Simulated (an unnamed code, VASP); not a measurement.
# MnAu2 in two plane-wave programs, part 2 of 2

One calculation is typed for both programs; each brings its own data sets and cutoff. How far apart do they land? The cell is taken from a series of VASP runs on this material, whose earlier steps may have relaxed, scaled or displaced it; both programs get it as it stands.

VASP 6.6.1 and the unnamed code.

So far: Starting point; the unnamed code: relaxation of cell and atoms, PBEsol.

### Step 3. VASP: relaxation of cell and atoms, PBEsol

Level of this step: PBEsol, spin-polarised from a ferromagnetic start (one magnetic atom a cell); plane waves and PAW (Au, Mn_pv) (VASP).

The same cell, functional, mesh and smearing now go to VASP, with its own data sets and cutoff.

Lines of VASP's logs that name or quote its potential files are left out.

Contents of INCAR:

```
SYSTEM = MnAu2
PREC = Accurate
ENCUT = 450
EDIFF = 1E-06
NELM = 100
ISMEAR = 1
SIGMA = 0.15
LREAL = .FALSE.
ALGO = Normal
GGA = PS
NBANDS = 28
ISPIN = 2
MAGMOM = 0 0 4
LASPH = .TRUE.
LMAXMIX = 4
LORBIT = 11
LWAVE = .FALSE.
LCHARG = .FALSE.
KPAR = 4
IBRION = 2
NSW = 50
ISIF = 3
EDIFFG = -0.006
```

Contents of POSCAR:

```
MnAu2
1.0
   -1.6686666194      1.6686666194      4.3035025456
    1.6686666194     -1.6686666194      4.3035025456
    1.6686666194      1.6686666194     -4.3035025456
Au Mn
2 1
Direct
    0.3391269458      0.3391269458      0.0000000000
    0.6608730542      0.6608730542      0.0000000000
    0.0000000000      0.0000000000      0.0000000000
```

Contents of KPOINTS:

```
Automatic mesh
0
Gamma
14 14 14
0 0 0
```

PAW data sets: Au and Mn_pv (PBE family, release 64).

Launch:

```bash
$ mpirun -np 4 vasp_std
```

Numbers of over 12 decimals in the logs are rounded to 6 here.

What it wrote:

```text
[banner, memory and clock lines left out]
running    4 mpi-ranks, on    1 nodes
 distrk:  each k-point on    1 cores,    4 groups
 distr:  one band on    1 cores,    1 groups

 POSCAR found type information on POSCAR AuMn
 POSCAR found :  2 types and       3 ions
|                                                                             |
|               ----> ADVICE to this user running VASP <----                  |
|                                                                             |
|     You enforced a specific xc type in the INCAR file but a different       |
|     [... a line on the potential file left out ...]
|     I HOPE YOU KNOW WHAT YOU ARE DOING!                                     |
|                                                                             |

 LDA part: xc-table for (Slater+PW92), standard interpolation
 POSCAR, INCAR and KPOINTS ok, starting setup
 FFT: planning ... GRIDC
 FFT: planning ... GRID_SOFT
 FFT: planning ... GRID
 WAVECAR not read
 entering main loop
       N       E                     dE             d eps       ncg     rms          rms(c)
DAV:   1     0.276574166448E+03    0.27657E+03   -0.16806E+04 27908   0.122E+03
DAV:   2    -0.846077072856E+01   -0.28503E+03   -0.26788E+03 27932   0.338E+02
DAV:   3    -0.192612856610E+02   -0.10801E+02   -0.10635E+02 30468   0.736E+01
DAV:   4    -0.193711174295E+02   -0.10983E+00   -0.10978E+00 30600   0.727E+00
DAV:   5    -0.193731125148E+02   -0.19951E-02   -0.19951E-02 29508   0.985E-01    0.164E+01
DAV:   6    -0.180822451557E+02    0.12909E+01   -0.57821E+00 29208   0.270E+01    0.110E+01
DAV:   7    -0.179168003275E+02    0.16544E+00   -0.17852E+00 29428   0.269E+01    0.890E+00
DAV:   8    -0.177422796906E+02    0.17452E+00   -0.33882E-01 29456   0.681E+00    0.396E+00
DAV:   9    -0.177333244621E+02    0.89552E-02   -0.43514E-02 31608   0.254E+00    0.166E+00
DAV:  10    -0.177353184409E+02   -0.19940E-02   -0.13053E-02 29380   0.117E+00    0.224E-01
DAV:  11    -0.177356203217E+02   -0.30188E-03   -0.10818E-03 29264   0.350E-01    0.737E-02
DAV:  12    -0.177356436197E+02   -0.23298E-04   -0.14029E-04 29828   0.850E-02    0.367E-02
DAV:  13    -0.177356434984E+02    0.12129E-06   -0.85614E-06 30148   0.215E-02
   1 F= -.17735643E+02 E0= -.17735498E+02  d E =-.177356E+02  mag=     3.9639
[...]
2 F= -.17735573E+02 E0= -.17735417E+02  d E =0.706985E-04  mag=     3.9609
[...]
3 F= -.17735631E+02 E0= -.17735481E+02  d E =0.124026E-04  mag=     3.9627
 curvature:  -0.22 expect dE=-0.308E-04 dE for cont linesearch -0.280E-04
 ZBRENT: interpolating
 opt :   0.1862  next Energy=   -17.735650 (dE=-0.655E-05)
 bond charge predicted
       N       E                     dE             d eps       ncg     rms          rms(c)
DAV:   1    -0.177357534499E+02   -0.12193E-03   -0.14810E-03 29484   0.371E-01    0.878E-02
DAV:   2    -0.177356616494E+02    0.91800E-04   -0.34578E-04 29300   0.232E-01    0.823E-02
DAV:   3    -0.177356435885E+02    0.18061E-04   -0.58091E-05 29400   0.129E-01    0.291E-02
DAV:   4    -0.177356419083E+02    0.16802E-05   -0.66332E-06 28780   0.277E-02    0.131E-02
DAV:   5    -0.177356414890E+02    0.41928E-06   -0.46669E-07 14388   0.692E-03
   4 F= -.17735641E+02 E0= -.17735494E+02  d E =0.200937E-05  mag=     3.9634
 curvature:  -0.05 expect dE=-0.232E-06 dE for cont linesearch -0.914E-07
 trial: gam= 0.00000 g(F)=  0.769E-06 g(S)=  0.376E-05 ort =-0.112E-04 (trialstep = 0.837E+00)
 search vector abs. value=  0.453E-05
 reached required accuracy - stopping structural energy minimisation
```

Parts of OUTCAR (step 3):

```text
ion  position               nearest neighbor table
   1  0.339  0.339  0.000-   3 2.74   3 2.74   3 2.74   3 2.74   2 2.77   2 2.81   2 2.81   2 2.81
                             2 2.81   3 2.92
   2  0.661  0.661  0.000-   3 2.74   3 2.74   3 2.74   3 2.74   1 2.77   1 2.81   1 2.81   1 2.81
                             1 2.81   3 2.92
   3  0.000  0.000  0.000-   2 2.74   2 2.74   2 2.74   1 2.74   2 2.74   1 2.74   1 2.74   1 2.74
                             1 2.92   2 2.92

  LATTYP: Found a body centered tetragonal cell.
 ALAT       =     3.3373332388
 C/A-ratio  =     2.5790067923

 Subroutine GETGRP returns: Found 16 space group operations
 (whereof 16 operations were pure point group operations)

The static configuration has the point symmetry D_4h.

 Found    244 irreducible k-points:

   k-points           NKPTS =    244   k-points in BZ     NKDIM =    244   number of bands    NBANDS=     28

   dimension x,y,z NGX =    36 NGY =   36 NGZ =   36
   dimension x,y,z NGXF=    72 NGYF=   72 NGZF=   72

   ENCUT  =  450.0 eV  33.07 Ry    5.75 a.u.   8.49  8.49  8.49*2*pi/ulx,y,z

   NELECT =      35.0000    total number of electrons

 k-points in reciprocal lattice and weights: Automatic mesh
   0.00000000  0.00000000  0.00000000       0.000
   0.07142857  0.00000000  0.00000000       0.003
   0.14285714  0.00000000  0.00000000       0.003
   0.21428571  0.00000000  0.00000000       0.003
   0.28571429  0.00000000 -0.00000000       0.003
   0.35714286  0.00000000 -0.00000000       0.003
   0.42857143  0.00000000  0.00000000       0.003
   0.50000000  0.00000000 -0.00000000       0.001
   0.07142857  0.07142857  0.00000000       0.003
[...]
-0.42857143 -0.42857143  0.42857143       0.001
   0.50000000  0.50000000  0.50000000       0.000

 average (electrostatic) potential at core
       1 -64.5786       2 -64.5786       3 -65.3324

 E-fermi :   9.1922

 spin component 1
 k-point     1 :       0.0000    0.0000    0.0000
  band No.  band energies     occupation
    ...
     15       6.2443      1.00000
     16       6.7290      1.00000
     17       6.7290      1.00000
     18       7.1829      1.00000
     19       7.5681      1.00000
     20      11.5213     -0.00000
     21      11.8050     -0.00000
     22      18.5538      0.00000
     23      18.5538      0.00000
     24      18.8676      0.00000
    ...

 k-point     2 :       0.0714    0.0000    0.0000
  band No.  band energies     occupation
    ...
     15       6.2480      1.00000
     16       6.7216      1.00000
     17       6.9706      1.00000
     18       7.1697      1.00000
     19       7.6326      1.00000
     20      11.2205     -0.00000
     21      12.3103      0.00000
     22      17.1647      0.00000
     23      18.0765      0.00000
     24      18.2629      0.00000
    ...

 k-point     3 :       0.1429    0.0000    0.0000
  band No.  band energies     occupation
    ...
     15       6.3098      1.00000
     16       6.7040      1.00000
     17       7.1374      1.00000
     18       7.2951      1.00000
     19       7.7929      1.00000
     20      10.9222     -0.00000
     21      13.1558      0.00000
     22      15.2380      0.00000
     23      16.8631      0.00000
     24      18.0540      0.00000
    ...

 k-point     4 :       0.2143    0.0000    0.0000
  band No.  band energies     occupation
    ...
     15       6.4014      1.00000
     16       6.7067      1.00000
     17       7.1010      1.00000
     18       7.5530      1.00000
     19       7.9428      1.00000
     20      10.6130     -0.00000
     21      13.2739      0.00000
     22      14.2191      0.00000
     23      15.8710      0.00000
     24      18.1089      0.00000
    ...

 k-point     5 :       0.2857    0.0000   -0.0000
  band No.  band energies     occupation
    ...
     15       6.4772      1.00000
     16       6.8141      1.00000
     17       7.0715      1.00000
     18       7.7531      1.00000
     19       7.9728      1.00000
     20      10.1730     -0.00000
     21      11.5343     -0.00000
     22      14.5298      0.00000
     23      15.9910      0.00000
     24      18.4763      0.00000
    ...

 k-point     6 :       0.3571    0.0000   -0.0000
  band No.  band energies     occupation
    ...
     15       6.5371      1.00000
     16       7.0377      1.00000
     17       7.0679      1.00000
     18       7.8415      1.00000
     19       7.9169      1.00000
     20       9.4727     -0.01189
     21      10.0679     -0.00000
     22      14.1165      0.00000
     23      17.2962      0.00000
     24      19.1484      0.00000
    ...

  Total        0.0108101      0.0108101      0.0004119      0.0000000      0.0000000      0.0000000
  in kB        0.3614635      0.3614635      0.0137715      0.0000000      0.0000000      0.0000000
  external PRESSURE =       0.2455662 kB  Pullay stress =       0.0000000 kB

  energy-cutoff  :      450.00
  volume of cell :       47.92
      direct lattice vectors                 reciprocal lattice vectors
    -1.668502809  1.668502809  4.302897816     0.000000000  0.299669858  0.116200761
     1.668502809 -1.668502809  4.302897816     0.299669858  0.000000000  0.116200761
     1.668502809  1.668502809 -4.302897816     0.299669858  0.299669858  0.000000000

 POSITION                                       TOTAL-FORCE (eV/Angst)
 -----------------------------------------------------------------------------------
      0.00000      0.00000      2.91844        -0.000000     -0.000000     -0.002824
      0.00000      0.00000      5.68736         0.000000      0.000000      0.002824
      0.00000      0.00000      0.00000         0.000000      0.000000     -0.000000
 -----------------------------------------------------------------------------------
    total drift:                               -0.000000     -0.000000     -0.000000

  FREE ENERGIE OF THE ION-ELECTRON SYSTEM (eV)
  ---------------------------------------------------
  free  energy   TOTEN  =       -17.7356414890 eV

  energy  without entropy=      -17.7351994656  energy(sigma->0) =      -17.73549415

 reached required accuracy - stopping structural energy minimisation

 total charge
# of ion       s       p       d       tot
------------------------------------------
    1        0.631   0.429   8.681   9.742
    2        0.631   0.429   8.681   9.742
    3        0.272   6.225   4.961  11.458
--------------------------------------------------
tot          1.534   7.083  22.324  30.941

 magnetization (x)
# of ion       s       p       d       tot
------------------------------------------
    1       -0.033  -0.026   0.097   0.038
    2       -0.033  -0.026   0.097   0.038
    3        0.025   0.015   3.741   3.781
--------------------------------------------------
tot         -0.042  -0.038   3.936   3.856

[... 6 further parts left out ...]
```

CONTCAR:

```
MnAu2
   1.00000000000000
    -1.6685028091616603    1.6685028091616603    4.3028978161906766
     1.6685028091616603   -1.6685028091616603    4.3028978161906766
     1.6685028091616603    1.6685028091616603   -4.3028978161906766
  Au              Mn
     2     1
Direct
     0.3391250195685558    0.3391250195685558    0.0000000000000000
     0.6608749804314442    0.6608749804314442    0.0000000000000000
     0.0000000000000000    0.0000000000000000    0.0000000000000000
```

### Step 4. Side by side

Known differences besides the potentials themselves: both relaxations stop at a tolerance, which leaves soft axes loose, and VASP keeps its plane-wave basis; the data sets hold 53 valence electrons in the unnamed code (default PAW (the set named soft_2) files) and 35 in VASP; the cutoff is 420 eV in the unnamed code and 450 eV in VASP; the unnamed code makes its cores anew for this functional, VASP keeps those of its PBE data sets; the unnamed code adds a Pulay correction to the stress that steers its cell, VASP none; site moments are counted in spheres of each program's own size. Total energies have different zeros and are not compared.

Compared:

```
                                         quantity  unnamed  VASP  difference
                                      volume (Å³)   48.01  47.92     +0.20 %
edge a after relaxation, in the typed setting (Å)   4.910  4.907     +0.05 %
                                total moment (μB)    3.96   3.96        0.00
                               moment on Mn3 (μB)    3.79   3.78       +0.01
                               moment on Au1 (μB)    0.06   0.04       +0.02
                               moment on Au2 (μB)    0.06   0.04       +0.02
```

The walks stopped with 0.01 GPa left in the unnamed code and 0.02 GPa in VASP; each walk ends within a tolerance, so the volume difference is uncertain by about these residues over the bulk modulus, most in soft cells.

### Step 5. VASP: relaxation of cell and atoms, LDA

The relaxed volume is the usual yardstick between codes: its relative difference is about their pressure difference at one cell divided by the bulk modulus. The cell compared in this pair holds 46.39 Å³, against 47.93 Å³ for the pair before.

INCAR: that of step 3 with these lines changed.

```diff
@@ -9,3 +9,3 @@
 ALGO = Normal
-GGA = PS
+GGA = CA
 NBANDS = 28
```

Contents of POSCAR:

```
MnAu2
1.0
   -1.6538495312      1.6538495312      4.2404557413
    1.6538495312     -1.6538495312      4.2404557413
    1.6538495312      1.6538495312     -4.2404557413
Au Mn
2 1
Direct
    0.3389249264      0.3389249264      0.0000000000
    0.6610750736      0.6610750736      0.0000000000
    0.0000000000      0.0000000000      0.0000000000
```

KPOINTS is that of step 3.

PAW data sets: Au and Mn_pv (LDA family, release 64).

Launch:

```bash
$ mpirun -np 4 vasp_std
```

What it wrote:

```text
[banner, memory and clock lines left out]
running    4 mpi-ranks, on    1 nodes
[...]
LDA part: xc-table for (Slater(with rela. corr.)+CA(PZ))
 , standard interpolation
 POSCAR, INCAR and KPOINTS ok, starting setup
[...]
entering main loop
       N       E                     dE             d eps       ncg     rms          rms(c)
DAV:   1     0.279283757739E+03    0.27928E+03   -0.16754E+04 27680   0.122E+03
DAV:   2    -0.924477798865E+01   -0.28853E+03   -0.27137E+03 27940   0.341E+02
DAV:   3    -0.202542795121E+02   -0.11010E+02   -0.10837E+02 30216   0.746E+01
DAV:   4    -0.203665399964E+02   -0.11226E+00   -0.11221E+00 30788   0.741E+00
[...]
DAV:  12    -0.187423652982E+02   -0.22389E-04   -0.11710E-04 29644   0.828E-02    0.348E-02
DAV:  13    -0.187423635066E+02    0.17917E-05   -0.72612E-06 30516   0.205E-02    0.160E-02
DAV:  14    -0.187423632160E+02    0.29055E-06   -0.12478E-06 18744   0.888E-03
   1 F= -.18742363E+02 E0= -.18742250E+02  d E =-.187424E+02  mag=     3.8032
[... from here on, the cycles between the ionic steps are left out ...]
   2 F= -.18742336E+02 E0= -.18742224E+02  d E =0.274277E-04  mag=     3.8001
   3 F= -.18742366E+02 E0= -.18742253E+02  d E =-.291759E-05  mag=     3.8015
   4 F= -.18742371E+02 E0= -.18742258E+02  d E =-.792122E-05  mag=     3.8024
[...]
reached required accuracy - stopping structural energy minimisation
```

OUTCAR, selected parts (step 5):

```text
  Total       -0.0079643     -0.0079643     -0.0046607      0.0000000      0.0000000      0.0000000
  in kB       -0.2751757     -0.2751757     -0.1610338      0.0000000      0.0000000      0.0000000
  external PRESSURE =      -0.2371284 kB  Pullay stress =       0.0000000 kB

 POSITION                                       TOTAL-FORCE (eV/Angst)
 -----------------------------------------------------------------------------------
      0.00000      0.00000      2.87391         0.000000      0.000000     -0.001653
      0.00000      0.00000      5.60563        -0.000000     -0.000000      0.001653
      0.00000      0.00000      0.00000         0.000000      0.000000     -0.000000
 -----------------------------------------------------------------------------------
    total drift:                                0.000000      0.000000      0.000000

  FREE ENERGIE OF THE ION-ELECTRON SYSTEM (eV)
  ---------------------------------------------------
  free  energy   TOTEN  =       -18.7423711372 eV

  energy  without entropy=      -18.7420315202  energy(sigma->0) =      -18.74225793

 magnetization (x)
# of ion       s       p       d       tot
------------------------------------------
    1       -0.030  -0.025   0.103   0.049
    2       -0.030  -0.025   0.103   0.049
    3        0.019   0.008   3.563   3.591
--------------------------------------------------
tot         -0.040  -0.041   3.770   3.689

[... 2 parts as in an earlier step ...]

[... 2 further parts left out ...]
[key lines of the parts left out:]
E-fermi :   9.6371
```

### Step 6. The unnamed code: relaxation of cell and atoms, LDA

The same cell, functional (in two slightly different forms), mesh and smearing now go to the unnamed code, which takes its cutoff from its data sets.

The cell is taken from a series of VASP runs on this material, whose earlier steps may have relaxed, scaled or displaced it; both programs get it as it stands.

Contents of input.yaml:

```yaml
crystal:
  lattice:
    - [-1.6538495312, 1.6538495312, 4.2404557413]
    - [1.6538495312, -1.6538495312, 4.2404557413]
    - [1.6538495312, 1.6538495312, -4.2404557413]
  atoms:
    - { symbol: Au, position: [0.3389249264, 0.3389249264, 0.0] }
    - { symbol: Au, position: [0.6610750736, 0.6610750736, 0.0] }
    - { symbol: Mn, position: [0.0, 0.0, 0.0], spin: 4.0 }
hamiltonian:
  xc: lda
  pseudopotentials: { kind: paw }
magnetization:
  spin_polarized: true
kpoints:
  mp_grid: { grid: [14, 14, 14] }
scf:
  occupations: { method: methfessel_paxton, width: 0.15 }
relax:
  f_tol: 0.01
  max_steps: 60
  cell: { stress_tol: 0.05 }
output:
  forces: true
  stress: true
```

Launch:

```bash
$ dft run input.yaml --threads 4 --pin off --max-ram 9216MiB --backend cpu --events-out ev --progress --plain --runs-dir out
```

What it wrote:

```text
[...]
Crystal: 3 atoms, lattice volume = 46.394 Å³
Basis set: ecut = 420 eV, 907 PW (Γ), FFT grids on a1+a3, a2+a3, a3
Bands: 35, of which v1, the nominal top of the filled ones, is band 27 counted from 1 (26 counted from 0)
Symmetry: 16 space group operations
[...]
k-points: 244 of 2744
[...]
--- Relaxed structure (1 steps of the walk, 1 accepted, 1 SCFs on fresh bases) ---
[...]
cell:  # Å, volume = 46.3943 Å³
    - [-1.6538495312, 1.6538495312, 4.2404557413]
    - [1.6538495312, -1.6538495312, 4.2404557413]
    - [1.6538495312, 1.6538495312, -4.2404557413]
  atoms:
    - { symbol: Au, position: [0.338925, 0.338925, 0.0] }
    - { symbol: Au, position: [0.661075, 0.661075, 0.0] }
    - { symbol: Mn, position: [0.0, 0.0, 0.0] }
[key lines of the parts left out:]
SCF converged after 5 iterations
Magnetization: 3.8403 μB (28.4201 up, 24.5799 down)
Free energy (F): -29571.062923 eV
Fermi energy:    19.910592 eV
P = ⅓ Tr σ = -0.0001 GPa (-0.001 kbar)
```

Wall time 25 s (4 threads of Arm Neoverse V1, shared host); peak memory 0.78 GiB.

### Step 7. Differences

What differs besides the data sets and the points named for the pairs above, as far as they apply: the two LDA forms differ slightly; VASP's log shows a relativistic correction to its local exchange, the unnamed code's none. Total energies have different zeros and are not compared.

Both answers:

```
                                         quantity  unnamed  VASP  difference
                                      volume (Å³)   46.39  46.37     +0.05 %
edge a after relaxation, in the typed setting (Å)   4.843  4.842     +0.02 %
                                total moment (μB)    3.84   3.80       +0.04
                               moment on Mn3 (μB)    3.64   3.59       +0.05
                               moment on Au1 (μB)    0.07   0.05       +0.02
                               moment on Au2 (μB)    0.07   0.05       +0.02
```

The walks stopped with 0.00 GPa left in the unnamed code and -0.02 GPa in VASP; each walk ends within a tolerance, so the volume difference is uncertain by about these residues over the bulk modulus, most in soft cells.

### Step 8. Summary of results

| Quantity | Value |
| --- | --- |
| difference in volume (relaxation of cell and atoms, PBEsol) | 0.20 % |
| difference in volume (relaxation of cell and atoms, LDA) | 0.050 % |

The difference in volume is 0.20 % (relaxation of cell and atoms, PBEsol), within the 1.2 % picked in this series as the mark of a large difference, as far as the stopping tolerances let one tell. Such differences can come from data sets, numerical settings and the points named under the comparisons, not from the functional's error against experiment.

[Lines on the potential files, build, host, timing and source positions are cut from VASP's logs without a mark.]

[Logs are printed without paths, hosts, clocks, repeated set-up lines and the standing remarks that a program may print on its own settings, such as how far it seeks lower states.]

[Hosts, paths, dates, database ids (printed as entryN), source tags and the programs' standing remarks are cut or masked in the printed files.]
